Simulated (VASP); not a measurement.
# Cu3Rh (P1) in VASP: single point with PBEsol

Aim: the single point of Cu3Rh with PBEsol.

Everything below comes from runs of VASP 6.6.1. Logs are shortened: lines on timing, memory, paths and dates and some standing lists are left out, and cuts for length are marked.

## 1. The cell of the first run

The typed cell holds 4 atoms: a = 4.440 Å, b = 4.440 Å, c = 4.440 Å, α = 131.11°, β = 131.11°, γ = 71.63°.

## 2. Single point, PBEsol (atoms moved at random)

INCAR reads:

```
ALGO     = Fast           # electronic algorithm
EDIFF    = 1E-6           # SCF threshold, eV
ENCUT    = 520            # plane-wave cutoff, eV
GGA      = PS             # functional
ISIF     = 2              # what is computed and relaxed
ISMEAR   = -1             # smearing method
LASPH    = T              # aspherical terms in the spheres
LCHARG   = F              # write CHGCAR
LREAL    = F              # projectors in reciprocal space
LWAVE    = F              # write WAVECAR
NBANDS   = 32             # bands
NELM     = 100            # most SCF steps
PREC     = Accurate       # precision mode
SIGMA    = 0.05           # smearing width, eV
```

KPOINTS reads:

```
k-points
0
Gamma
  10 10 10
```

POSCAR reads:

```
Cu3Rh
1.0
   -1.8373872000      1.8373872000      3.6006280000
    1.8373872000     -1.8373872000      3.6006280000
    1.8373872000      1.8373872000     -3.6006280000
Rh Cu
1 3
Direct
   -0.0014520000     -0.0031790000     -0.0040930000
    0.5131910000      0.5028160000      0.0196670000
    0.2428750000      0.7355680000      0.4850290000
    0.7387770000      0.2379360000      0.4791350000
```

Potentials or basis: VASP PAW PBE potentials, release 64 (Rh_pv, Cu).

Started as:

```
cat potpaw_PBE.64/Rh_pv/POTCAR potpaw_PBE.64/Cu/POTCAR > POTCAR
mpirun -np 1 vasp_std > vasp.out
```

OUTCAR:

```text
EDIFF = 1E-6
   ENCUT = 520
   GGA = PS
   ISIF = 2
   ISMEAR = -1
   LASPH = T
   LREAL = F
   NELM = 100
   PREC = Accurate

 ion  position               nearest neighbor table
   1  0.999  0.997  0.996-   3 2.54   2 2.54   4 2.54   4 2.56   2 2.58   3 2.58   3 2.58   4 2.59
                             3 2.59   4 2.60   2 2.62   2 2.66
   2  0.513  0.503  0.020-   4 2.50   3 2.52   1 2.54   4 2.54   3 2.54   1 2.58   3 2.62   4 2.62
                             1 2.62   3 2.62   4 2.64   1 2.66
   3  0.243  0.736  0.485-   2 2.52   1 2.54   2 2.54   1 2.58   1 2.58   4 2.58   4 2.58   1 2.59
                             4 2.61   4 2.62   2 2.62   2 2.62
   4  0.739  0.238  0.479-   2 2.50   2 2.54   1 2.54   1 2.56   3 2.58   3 2.58   1 2.59   1 2.60
                             3 2.61   3 2.62   2 2.62   2 2.64

  LATTYP: Found a body centered tetragonal cell.
 ALAT       =     3.6747744000
 C/A-ratio  =     1.9596457404

  Lattice vectors:

 A1 = (  -1.8373872000,   1.8373872000,   3.6006280000)
 A2 = (   1.8373872000,  -1.8373872000,   3.6006280000)
 A3 = (   1.8373872000,   1.8373872000,  -3.6006280000)

Analysis of symmetry for initial positions (statically):
=====================================================================
 Subroutine PRICEL returns:
 Original cell was already a primitive cell.

 Routine SETGRP: Setting up the symmetry group for a
 body centered tetragonal supercell.

 Subroutine GETGRP returns: Found  1 space group operations
 (whereof  1 operations were pure point group operations)
 out of a pool of 16 trial point group operations.

The static configuration has the point symmetry C_1 .

Analysis of symmetry for dynamics (positions and initial velocities):
=====================================================================
 Subroutine PRICEL returns:
 Original cell was already a primitive cell.

 Routine SETGRP: Setting up the symmetry group for a
 body centered tetragonal supercell.

 Subroutine GETGRP returns: Found  1 space group operations
 (whereof  1 operations were pure point group operations)
 out of a pool of 16 trial point group operations.

The dynamic configuration has the point symmetry C_1 .

 Subroutine INISYM returns: Found  1 space group operations
 (whereof  1 operations are pure point group operations),
 and found     1 'primitive' translations

----------------------------------------------------------------------------------------

[... 96 lines left out ...]
   EDIFF  = 0.1E-05   stopping-criterion for ELM
   LREAL  =      F    real-space projection
   EDIFFG = 0.1E-04   stopping-criterion for IOM
   NSW    =      0    number of steps for IOM
   IBRION =     -1    ionic relax: 0-MD 1-quasi-New 2-CG
   NFREE  =      0    steps in history (QN), initial steepest desc. (CG)
   ISIF   =      2    stress and relaxation
   ISYM   =      2    0-nonsym 1-usesym 2-fastsym
   POTIM  = 0.5000    time-step for ionic-motion
   TEBEG  =    0.0;   TEEND  =   0.0 temperature during run
   PSTRESS=    0.0 pullay stress
   NELECT =      48.0000    total number of electrons
   NUPDOWN=      -1.0000    fix difference up-down
   EMIN   =  10.00;   EMAX   =-10.00  energy-range for DOS
   EFERMI =   0.00;   METHOD = LEGACY
   ISMEAR =    -1;   SIGMA  =   0.05  broadening in eV -4-tet -1-fermi 0-gaus
   EFERMI_NEDOS =   21; number of points for ismear=-14 and -15
   IALGO  =     68    algorithm
   IMIX   =      4    mixing-type and parameters
     AMIX     =   0.40;   BMIX     =  1.00
     AMIX_MAG =   1.60;   BMIX_MAG =  1.00
  volume/ion in A,a.u.               =      12.16        82.03
  Fermi-wavevector in a.u.,A,eV,Ry     =   1.630079  3.080403 36.152832  2.657158
  Thomas-Fermi vector in A             =   2.722440
   LORBIT       =      0    0 simple, 1 ext, 2 COOP (PROOUT), +10 PAW based schemes
   GGA     = PS    functional components
   LHFCALC =     F    Hartree Fock is set to
   AEXX    =    0.0000 exact exchange contribution
   IVDW    =     0    specifies the selected vdW correction
   LEPSILON=     F    determine dielectric tensor
   LRPA    =     F    only Hartree local field effects (RPA)
 non-spin polarized calculation
 RMM-DIIS sequential band-by-band and
  energy-cutoff  :      520.00
  volume of cell :       48.62
 maximum number of plane-waves:      1334
 NGX is ok and might be reduce to    36
   NGX = 17   NGY = 17   NGZ = 17

 number of electron      48.0000003 magnetization

 Free energy of the ion-electron system (eV)
  ---------------------------------------------------
  ext. energy  EPLUGINS =         0.00000000
  ---------------------------------------------------
  free energy    TOTEN  =       -20.79721525 eV

  energy without entropy =      -20.77402514  energy(sigma->0) =      -20.78562020

 E-fermi :   8.4018     XC(G=0): -13.3285

 val. band max:        8.4014859928   @ k =  -0.2000  -0.2000  -0.3000
 cond. band min:       8.4019277948   @ k =   0.3000   0.3000   0.2000
 fundamental gap:      0.0004418020
 Fermi energy:         8.4017998104

 k-point     1 :       0.0000    0.0000    0.0000
  band No.  band energies     occupation
      1     -37.3466      2.00000
      2     -37.3366      2.00000
      3     -37.1934      2.00000
      4      -0.3823      2.00000
      5       3.4875      2.00000
      6       3.9685      2.00000
[... 829 lines left out ...]
     31      18.6234      0.00000
     32      19.0421      0.00000

 [... further k-points ...]

------------------------ aborting loop because EDIFF is reached ----------------------------------------

  FORCE on cell =-STRESS in cart. coord.  units (eV):
  Direction    XX          YY          ZZ          XY          YZ          ZX
  --------------------------------------------------------------------------------------
  -------------------------------------------------------------------------------------
  Total       -0.4202033     -0.5250704     -0.5701471      0.0196114      0.0705608      0.0195221
  in kB      -13.8461943    -17.3016879    -18.7870179      0.6462175      2.3250619      0.6432770
  external PRESSURE =     -16.6449667 kB  Pullay stress =       0.0000000 kB

 VOLUME and BASIS-vectors are now :
 -----------------------------------------------------------------------------
  energy-cutoff  :      520.00
  volume of cell :       48.62
      direct lattice vectors                 reciprocal lattice vectors
    -1.837387200  1.837387200  3.600628000     0.000000000  0.272125549  0.138864665
     1.837387200 -1.837387200  3.600628000     0.272125549  0.000000000  0.138864665
     1.837387200  1.837387200 -3.600628000     0.272125549  0.272125549  0.000000000

 POSITION                                       TOTAL-FORCE (eV/Angst)
 -----------------------------------------------------------------------------------
      1.82669      1.83304      3.59869        -0.015076      0.201539     -0.153368
      0.01707      0.05520      3.58745        -0.292404     -0.535924     -0.007149
      1.79645     -0.01408      1.77660         0.163274      0.062349      0.155888
     -0.03988      1.80060      1.79159         0.144206      0.272037      0.004629
 -----------------------------------------------------------------------------------
    total drift:                                0.000366     -0.000003     -0.000502

  FREE ENERGIE OF THE ION-ELECTRON SYSTEM (eV)
  ---------------------------------------------------
  free  energy   TOTEN  =       -20.7972152541 eV

  energy  without entropy=      -20.7740251430  energy(sigma->0) =      -20.78562020
```

Run time: 24 min. Hardware: 1 thread of Oxide Virtual Turin-like, shared host; peak memory 0.7 GiB.

What came out:

* Free energy: -20.7972 eV
* Pressure: -1.7 GPa
* Largest force: 0.611 eV/Å
* Band gap on the k mesh: zero (bands 24 and 25 overlap by 0.31 eV)

Forces in eV/Å, atoms in the order of the input:
```
Rh  -0.015  0.202 -0.153
Cu  -0.292 -0.536 -0.007
Cu   0.163  0.062  0.156
Cu   0.144  0.272  0.005
```

Levels at points of the mesh, in eV from the Fermi level:
| k point | band 22 | band 23 | band 24 | band 25 | band 26 | band 27 |
| --- | --- | --- | --- | --- | --- | --- |
| (0.00, 0.00, 0.00) | -0.55 | -0.54 | 0.23 | 2.47 | 7.15 | 7.16 |
| (0.50, 0.00, 0.00) | -1.26 | -0.71 | -0.28 | 0.17 | 3.20 | 4.81 |
| (0.00, 0.50, 0.00) | -1.25 | -0.74 | -0.29 | 0.16 | 3.13 | 4.87 |
| (0.00, 0.50, 0.50) | -1.25 | -0.72 | -0.30 | 0.16 | 3.15 | 4.85 |
| (0.50, 0.00, 0.50) | -1.25 | -0.74 | -0.30 | 0.16 | 3.13 | 4.87 |
| (0.50, 0.50, 0.00) | -0.46 | -0.41 | -0.40 | -0.04 | 0.00 | 1.89 |
| (0.00, 0.00, 0.50) | -0.48 | -0.40 | -0.35 | -0.08 | -0.03 | 1.90 |
| (0.50, 0.50, 0.50) | -0.08 | -0.06 | -0.06 | 0.16 | 2.06 | 2.06 |

Caveat: the cell differs from its parent crystal (atoms moved at random); the PAW data sets were made with another functional, which shifts forces and pressure a little.
